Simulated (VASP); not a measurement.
# BaNi2P2 (I4/mmm) in VASP: further runs

One crystal, BaNi2P2, is run at these levels: LDA; tasks: single point.

All numbers are computed with VASP 6.6.1; they aren't measurements. Logs are shortened: lines on timing, memory, paths and dates and some standing lists are left out, and cuts for length are marked.

## Step 1: The structure

It takes space group I4/mmm (No. 139, tetragonal). Conventional cell: a = 3.909 Å, b = 3.909 Å, c = 12.082 Å, α = 90.00°, β = 90.00°, γ = 90.00°. Around Ba (site symmetry 4/mmm) lie 8 P at 3.38 Å and 8 Ni at 3.60 Å. Around Ni (site symmetry -4m2) lie 4 P at 2.23 Å. Around P (site symmetry 4mm) lie 4 Ni at 2.23 Å.

The cell is a database's computed one.

## Step 2: Single point, LDA, collinear spin, ferromagnetic start

INCAR

```
SYSTEM = BaNi2P2
PREC = Accurate ; ENCUT = 520
EDIFF = 1E-7 ; ISMEAR = -1
SIGMA = 0.05 ; LREAL = .FALSE.
LASPH = .TRUE. ; NELM = 150
ALGO = Normal ; ISIF = 2
LWAVE = .FALSE. ; LCHARG = .FALSE.
ISPIN = 2 ; MAGMOM = 0 2.5 2.5 0 0
LORBIT = 11 ; LMAXMIX = 4
NBANDS = 32
```

KPOINTS

```
Automatic mesh
0
G
  7 7 7
  0 0 0
```

POSCAR

```
BaNi2P2
1.0
   -1.9547469421      1.9547469421      6.0411301560
    1.9547469421     -1.9547469421      6.0411301560
    1.9547469421      1.9547469421     -6.0411301560
Ba Ni P
1 2 2
Direct
    0.0000000000      0.0000000000      0.0000000000
    0.2500000000      0.7500000000      0.5000000000
    0.7500000000      0.2500000000      0.5000000000
    0.3392298700      0.3392298700      0.0000000000
    0.6607701300      0.6607701300      0.0000000000
```

Potentials or basis: VASP PAW LDA potentials, release 64 (Ba_sv, Ni, P).

Command:

```bash
$ cat potpaw_LDA.64/Ba_sv/POTCAR potpaw_LDA.64/Ni/POTCAR potpaw_LDA.64/P/POTCAR > POTCAR
$ mpirun -np 1 vasp_std > vasp.out
```

OUTCAR:

```text
SYSTEM = BaNi2P2
   PREC = Accurate
   ENCUT = 520
   EDIFF = 1E-7
   ISMEAR = -1
   LREAL = .FALSE.
   LASPH = .TRUE.
   NELM = 150
   ISIF = 2
   ISPIN = 2
   LORBIT = 11

 ion  position               nearest neighbor table
   1  0.000  0.000  0.000-   5 3.38   4 3.38   5 3.38   4 3.38   5 3.38   4 3.38   4 3.38   5 3.38
                             2 3.60   3 3.60   3 3.60   2 3.60   3 3.60   2 3.60   2 3.60   3 3.60
   2  0.250  0.750  0.500-   5 2.23   4 2.23   4 2.23   5 2.23   3 2.76   3 2.76   3 2.76   3 2.76
                             1 3.60   1 3.60   1 3.60   1 3.60
   3  0.750  0.250  0.500-   5 2.23   4 2.23   4 2.23   5 2.23   2 2.76   2 2.76   2 2.76   2 2.76
                             1 3.60   1 3.60   1 3.60   1 3.60
   4  0.339  0.339  0.000-   2 2.23   3 2.23   2 2.23   3 2.23   1 3.38   1 3.38   1 3.38   1 3.38

   5  0.661  0.661  0.000-   2 2.23   3 2.23   2 2.23   3 2.23   1 3.38   1 3.38   1 3.38   1 3.38

  LATTYP: Found a body centered tetragonal cell.
 ALAT       =     3.9094938842
 C/A-ratio  =     3.0904921890

  Lattice vectors:

 A1 = (  -1.9547469421,   1.9547469421,   6.0411301560)
 A2 = (   1.9547469421,  -1.9547469421,   6.0411301560)
 A3 = (   1.9547469421,   1.9547469421,  -6.0411301560)

Analysis of symmetry for initial positions (statically):
=====================================================================
 Subroutine PRICEL returns:
 Original cell was already a primitive cell.

 Routine SETGRP: Setting up the symmetry group for a
 body centered tetragonal supercell.

 Subroutine GETGRP returns: Found 16 space group operations
 (whereof 16 operations were pure point group operations)
 out of a pool of 16 trial point group operations.

The static configuration has the point symmetry D_4h.

Analysis of symmetry for dynamics (positions and initial velocities):
=====================================================================
 Subroutine PRICEL returns:
 Original cell was already a primitive cell.

 Routine SETGRP: Setting up the symmetry group for a
 body centered tetragonal supercell.

 Subroutine GETGRP returns: Found 16 space group operations
 (whereof 16 operations were pure point group operations)
 out of a pool of 16 trial point group operations.

The dynamic configuration has the point symmetry D_4h.

Analysis of structural, dynamic, and magnetic symmetry:
=====================================================================
 Subroutine PRICEL returns:
 Original cell was already a primitive cell.

 Routine SETGRP: Setting up the symmetry group for a
 body centered tetragonal supercell.

 Subroutine GETGRP returns: Found 16 space group operations
 (whereof 16 operations were pure point group operations)
 out of a pool of 16 trial point group operations.

The overall configuration has the point symmetry D_4h.

 Subroutine INISYM returns: Found 16 space group operations
 (whereof 16 operations are pure point group operations),
 and found     1 'primitive' translations

----------------------------------------------------------------------------------------

                                     Primitive cell

  volume of cell :      92.3335

  direct lattice vectors                    reciprocal lattice vectors
    -1.954746942  1.954746942  6.041130156     0.000000000  0.255787585  0.082765970
     1.954746942 -1.954746942  6.041130156     0.255787585  0.000000000  0.082765970
     1.954746942  1.954746942 -6.041130156     0.255787585  0.255787585  0.000000000

  length of vectors
     6.643592761  6.643592761  6.643592761     0.268844741  0.268844741  0.361738272

  position of ions in fractional coordinates (direct lattice)
     0.000000000  0.000000000  0.000000000
     0.250000000  0.750000000  0.500000000
     0.750000000  0.250000000  0.500000000
     0.339229870  0.339229870  0.000000000
     0.660770130  0.660770130  0.000000000

  ion indices of the primitive-cell ions
   primitive index   ion index
                 1           1
                 2           2
                 3           3
                 4           4
                 5           5

----------------------------------------------------------------------------------------

 KPOINTS: Automatic mesh

Automatic generation of k-mesh.
 Grid dimensions read from file:
 generate k-points for:    7    7    7

 Generating k-lattice:

  Cartesian coordinates                     Fractional coordinates (reciprocal lattice)
     0.000000000  0.036541084  0.011823710     0.142857143  0.000000000  0.000000000
     0.036541084  0.000000000  0.011823710     0.000000000  0.142857143  0.000000000
     0.036541084  0.036541084  0.000000000     0.000000000  0.000000000  0.142857143

  Length of vectors
     0.038406392  0.038406392  0.051676896

  Shift w.r.t. Gamma in fractional coordinates (k-lattice)
     0.000000000  0.000000000  0.000000000

 Subroutine IBZKPT returns following result:
 ===========================================

 Found     40 irreducible k-points:

 Following reciprocal coordinates:
            Coordinates               Weight
  0.000000  0.000000  0.000000      1.000000
  0.142857 -0.000000  0.000000      8.000000
  0.285714 -0.000000  0.000000      8.000000
  0.428571  0.000000  0.000000      8.000000
  0.142857  0.142857  0.000000      8.000000
  0.285714  0.142857  0.000000     16.000000
[... 16 lines left out ...]
 -0.142857  0.285714  0.142857      8.000000
 -0.428571  0.428571  0.142857      8.000000
 [... further k-points ...]
   k-points           NKPTS =     40   k-points in BZ     NKDIM =     40   number of bands    NBANDS=     32
   number of dos      NEDOS =    301   number of ions     NIONS =      5
   total plane-waves  NPLWV = 125000
   dimension x,y,z NGX =    50 NGY =   50 NGZ =   50
   dimension x,y,z NGXF=   100 NGYF=  100 NGZF=  100
   ions per type =               1   2   2
   NGX,Y,Z   is equivalent  to a cutoff of  12.51, 12.51, 12.51 a.u.
   NGXF,Y,Z  is equivalent  to a cutoff of  25.02, 25.02, 25.02 a.u.
 SYSTEM =  BaNi2P2
   PREC   = accura    normal or accurate (medium, high low for compatibility)
   ISTART =      0    job   : 0-new  1-cont  2-samecut
   ICHARG =      2    charge: 1-file 2-atom 10-const
   ISPIN  =      2    spin polarized calculation?
   LNONCOLLINEAR =      F non collinear calculations
   LSORBIT =      F    spin-orbit coupling
   LASPH  =      T    aspherical Exc in radial PAW
   ENCUT  =  520.0 eV  38.22 Ry    6.18 a.u.  12.35 12.35 12.35*2*pi/ulx,y,z
   NELM   =    150;   NELMIN=  2; NELMDL= -5     # of ELM steps
   EDIFF  = 0.1E-06   stopping-criterion for ELM
   LREAL  =      F    real-space projection
   EDIFFG = 0.1E-05   stopping-criterion for IOM
   NSW    =      0    number of steps for IOM
   IBRION =     -1    ionic relax: 0-MD 1-quasi-New 2-CG
   NFREE  =      0    steps in history (QN), initial steepest desc. (CG)
   ISIF   =      2    stress and relaxation
   ISYM   =      2    0-nonsym 1-usesym 2-fastsym
   POTIM  = 0.5000    time-step for ionic-motion
   TEBEG  =    0.0;   TEEND  =   0.0 temperature during run
   PSTRESS=    0.0 pullay stress
   NELECT =      40.0000    total number of electrons
   NUPDOWN=      -1.0000    fix difference up-down
   EMIN   =  10.00;   EMAX   =-10.00  energy-range for DOS
   EFERMI =   0.00;   METHOD = LEGACY
   ISMEAR =    -1;   SIGMA  =   0.05  broadening in eV -4-tet -1-fermi 0-gaus
   EFERMI_NEDOS =   21; number of points for ismear=-14 and -15
   IALGO  =     38    algorithm
   IMIX   =      4    mixing-type and parameters
     AMIX     =   0.40;   BMIX     =  1.00
     AMIX_MAG =   1.60;   BMIX_MAG =  1.00
  volume/ion in A,a.u.               =      18.47       124.62
  Fermi-wavevector in a.u.,A,eV,Ry     =   1.238725  2.340852 20.877335  1.534441
  Thomas-Fermi vector in A             =   2.373239
   LORBIT       =     11    0 simple, 1 ext, 2 COOP (PROOUT), +10 PAW based schemes
   GGA     = CA    functional components
   LHFCALC =     F    Hartree Fock is set to
   AEXX    =    0.0000 exact exchange contribution
   IVDW    =     0    specifies the selected vdW correction
   LEPSILON=     F    determine dielectric tensor
   LRPA    =     F    only Hartree local field effects (RPA)
 spin polarized calculation
  energy-cutoff  :      520.00
  volume of cell :       92.33
 maximum number of plane-waves:      2506
 NGX is ok and might be reduce to    50
   NGX = 25   NGY = 25   NGZ = 25

 number of electron      40.0000012 magnetization      -0.0068860

 number of electron      40.0000012 magnetization       0.0004397

 Free energy of the ion-electron system (eV)
  ---------------------------------------------------
  ext. energy  EPLUGINS =         0.00000000
  ---------------------------------------------------
  free energy    TOTEN  =       -31.73584605 eV

  energy without entropy =      -31.70708023  energy(sigma->0) =      -31.72146314

 E-fermi :   6.2440     XC(G=0): -10.8798

 val. band max:        6.1991837542   @ k =   0.2857   0.1429   0.0000
 cond. band min:       6.2508593940   @ k =   0.2857   0.1429   0.1429
 fundamental gap:      0.0516756398
 Fermi energy:         6.2439501231

 spin component 1

 k-point     1 :       0.0000    0.0000    0.0000
  band No.  band energies     occupation
      1     -21.5602      1.00000
      2      -7.1114      1.00000
      3      -6.5041      1.00000
      4      -6.5041      1.00000
      5      -6.1730      1.00000
      6      -3.7090      1.00000
[... 24 lines left out ...]
     31      13.6613      0.00000
     32      15.0652      0.00000

 k-point     2 :       0.1429   -0.0000    0.0000
  band No.  band energies     occupation
      1     -21.5459      1.00000
      2      -7.0901      1.00000
      3      -6.8216      1.00000
      4      -6.4846      1.00000
      5      -5.8286      1.00000
      6      -3.8147      1.00000
[... 24 lines left out ...]
     31      13.3633      0.00000
     32      14.1395      0.00000
[... 733 lines left out ...]
     31      13.5761      0.00000
     32      13.7731      0.00000

 k-point    24 :      -0.4286    0.4286    0.1429
  band No.  band energies     occupation
      1     -21.4427      1.00000
      2      -7.3651      1.00000
      3      -6.9600      1.00000
      4      -6.7600      1.00000
      5      -4.5316      1.00000
      6      -4.1796      1.00000
[... 24 lines left out ...]
     31      13.9182      0.00000
     32      14.6971      0.00000

 [... further k-points ...]

 spin component 2

 k-point     1 :       0.0000    0.0000    0.0000
  band No.  band energies     occupation
      1     -21.5602      1.00000
      2      -7.1114      1.00000
      3      -6.5041      1.00000
      4      -6.5041      1.00000
      5      -6.1729      1.00000
      6      -3.7090      1.00000
[... 24 lines left out ...]
     31      13.6614      0.00000
     32      15.0653      0.00000

 k-point     2 :       0.1429   -0.0000    0.0000
  band No.  band energies     occupation
      1     -21.5459      1.00000
      2      -7.0901      1.00000
      3      -6.8216      1.00000
      4      -6.4846      1.00000
      5      -5.8285      1.00000
      6      -3.8146      1.00000
[... 24 lines left out ...]
     31      13.3633      0.00000
     32      14.1338      0.00000
[... 733 lines left out ...]
     31      13.5762      0.00000
     32      13.7731      0.00000

 k-point    24 :      -0.4286    0.4286    0.1429
  band No.  band energies     occupation
      1     -21.4426      1.00000
      2      -7.3651      1.00000
      3      -6.9600      1.00000
      4      -6.7600      1.00000
      5      -4.5316      1.00000
      6      -4.1795      1.00000
[... 24 lines left out ...]
     31      13.9183      0.00000
     32      14.6971      0.00000

 [... further k-points ...]

------------------------ aborting loop because EDIFF is reached ----------------------------------------

  FORCE on cell =-STRESS in cart. coord.  units (eV):
  Direction    XX          YY          ZZ          XY          YZ          ZX
  --------------------------------------------------------------------------------------
  -------------------------------------------------------------------------------------
  Total       -3.0345077     -3.0345077     -2.9575267      0.0000000      0.0000000      0.0000000
  in kB      -52.6549929    -52.6549929    -51.3192136      0.0000000      0.0000000      0.0000000
  external PRESSURE =     -52.2097331 kB  Pullay stress =       0.0000000 kB

 VOLUME and BASIS-vectors are now :
 -----------------------------------------------------------------------------
  energy-cutoff  :      520.00
  volume of cell :       92.33
      direct lattice vectors                 reciprocal lattice vectors
    -1.954746942  1.954746942  6.041130156     0.000000000  0.255787585  0.082765970
     1.954746942 -1.954746942  6.041130156     0.255787585  0.000000000  0.082765970
     1.954746942  1.954746942 -6.041130156     0.255787585  0.255787585  0.000000000

 POSITION                                       TOTAL-FORCE (eV/Angst)
 -----------------------------------------------------------------------------------
      0.00000      0.00000      0.00000         0.000000      0.000000      0.000000
      1.95475     -0.00000      3.02057         0.000000      0.000000      0.000000
     -0.00000      1.95475      3.02057         0.000000      0.000000      0.000000
      0.00000      0.00000      4.09866         0.000000      0.000000     -0.173278
      0.00000      0.00000      7.98360        -0.000000     -0.000000      0.173278
 -----------------------------------------------------------------------------------
    total drift:                               -0.000000      0.000000      0.000000

  FREE ENERGIE OF THE ION-ELECTRON SYSTEM (eV)
  ---------------------------------------------------
  free  energy   TOTEN  =       -31.7358460537 eV

  energy  without entropy=      -31.7070802276  energy(sigma->0) =      -31.72146314

 total charge

# of ion       s       p       d       tot
------------------------------------------
    1        2.007   5.581   0.370   7.958
    2        0.491   0.569   8.458   9.519
    3        0.491   0.569   8.458   9.519
    4        1.035   1.449   0.000   2.484
    5        1.035   1.449   0.000   2.484
--------------------------------------------------
tot          5.060   9.617  17.287  31.964

 magnetization (x)

# of ion       s       p       d       tot
------------------------------------------
    1        0.000  -0.000   0.000   0.000
    2        0.000   0.000   0.000   0.000
    3        0.000   0.000   0.000   0.000
    4        0.000   0.000   0.000   0.000
    5        0.000   0.000   0.000   0.000
--------------------------------------------------
tot          0.000   0.000   0.000   0.000
```

Wall time 9.4 min (1 thread of Intel Xeon Platinum 8259CL at 2.50GHz (Skylake/Cascade Lake), shared host); peak memory 0.42 GiB.

Results:

```yaml
Free_energy: -31.7358 eV
Pressure: -5.2 GPa
Largest_force: 0.173 eV/Å
Band_gap_on_the_k_mesh: none (metal or under the smearing width)
Net_moment: 0.00 μB per cell
Valence_electrons_inside_the_program's_atomic_spheres: Ba 7.96; Ni 9.52; P 2.48
```

Forces on the atoms (eV/Å):
```
Ba   0.000  0.000  0.000
Ni   0.000  0.000  0.000
Ni   0.000  0.000  0.000
P    0.000  0.000 -0.173
P    0.000  0.000  0.173
```

Stress tensor (GPa, compression positive):
```
-5.27  0.00  0.00
 0.00 -5.27  0.00
 0.00  0.00 -5.13
```

Caveat: the starting moments collapsed, and a magnetic state may lie lower.

## Step 3: Single point, LDA, collinear spin, antiferromagnetic start

Changes to INCAR since step 2:

```diff
@@ -7,3 +7,3 @@
 LWAVE = .FALSE. ; LCHARG = .FALSE.
-ISPIN = 2 ; MAGMOM = 0 2.5 2.5 0 0
+ISPIN = 2 ; MAGMOM = 0 2.5 -2.5 0 0
 LORBIT = 11 ; LMAXMIX = 4
```

KPOINTS is that of step 2.

POSCAR is that of step 2.

Potentials or basis: VASP PAW LDA potentials, release 64 (Ba_sv, Ni, P).

Command:

```bash
$ cat potpaw_LDA.64/Ba_sv/POTCAR potpaw_LDA.64/Ni/POTCAR potpaw_LDA.64/P/POTCAR > POTCAR
$ mpirun -np 1 vasp_std > vasp.out
```

Wall time 8.9 min (1 thread of Intel Xeon Platinum 8259CL at 2.50GHz (Skylake/Cascade Lake), shared host); peak memory 0.41 GiB.

It converged, with:

```
Free energy                                           : -31.7358 eV
Pressure                                              : -5.2 GPa
Largest force                                         : 0.173 eV/Å
Band gap on the k mesh                                : none (metal or under the smearing width)
Net moment                                            : 0.00 μB per cell
Valence electrons inside the program's atomic spheres : Ba 7.96; Ni 9.52; P 2.48
```

Forces on the atoms (eV/Å):
```
Ba   0.000  0.000  0.000
Ni   0.000  0.000  0.000
Ni   0.000  0.000  0.000
P    0.000  0.000 -0.173
P    0.000  0.000  0.173
```

Stress tensor (GPa, compression positive):
```
-5.25  0.00  0.00
 0.00 -5.25  0.00
 0.00  0.00 -5.12
```

Levels at points of the mesh, in eV from the Fermi level:
Spin up:
| k point | band 18 | band 19 | band 20 | band 21 | band 22 | band 23 |
| --- | --- | --- | --- | --- | --- | --- |
| (0.00, 0.00, 0.00) | -1.37 | -1.11 | 0.33 | 1.87 | 1.87 | 2.52 |
Spin down:
```tsv
k point	band 18	band 19	band 20	band 21	band 22	band 23
(0.00, 0.00, 0.00)	-1.37	-1.11	0.33	1.87	1.87	2.52
```

Caveat: the starting moments collapsed, and a magnetic state may lie lower. Spin-orbit coupling is left out, which matters for the levels of Ba.

## Step 4: Single point, LDA

Changes to INCAR since step 3:

```diff
@@ -7,4 +7,2 @@
 LWAVE = .FALSE. ; LCHARG = .FALSE.
-ISPIN = 2 ; MAGMOM = 0 2.5 -2.5 0 0
-LORBIT = 11 ; LMAXMIX = 4
-NBANDS = 32
+NBANDS = 28
```

KPOINTS is that of step 3.

POSCAR is that of step 3.

Command:

```bash
$ cat potpaw_LDA.64/Ba_sv/POTCAR potpaw_LDA.64/Ni/POTCAR potpaw_LDA.64/P/POTCAR > POTCAR
$ mpirun -np 1 vasp_std > vasp.out
```

Wall time 3.7 min (1 thread of Intel Xeon Platinum 8259CL at 2.50GHz (Skylake/Cascade Lake), shared host); peak memory 0.34 GiB.

Results (log left out):

```yaml
Free_energy: -31.7358 eV
Pressure: -5.2 GPa
Largest_force: 0.173 eV/Å
Band_gap_on_the_k_mesh: none (metal or under the smearing width)
```

Forces on the atoms (eV/Å):
```
Ba   0.000  0.000  0.000
Ni   0.000  0.000  0.000
Ni   0.000  0.000  0.000
P    0.000  0.000 -0.173
P    0.000  0.000  0.173
```

Stress tensor (GPa, compression positive):
```
-5.25  0.00  0.00
 0.00 -5.25  0.00
 0.00  0.00 -5.11
```

Levels at points of the mesh, in eV from the Fermi level:
```csv
k point,band 16,band 17,band 18,band 19,band 20,band 21,band 22,band 23,band 24,band 25
"(0.00, 0.00, 0.00)",-1.69,-1.37,-1.37,-1.11,0.33,1.87,1.87,2.52,3.06,3.47
```
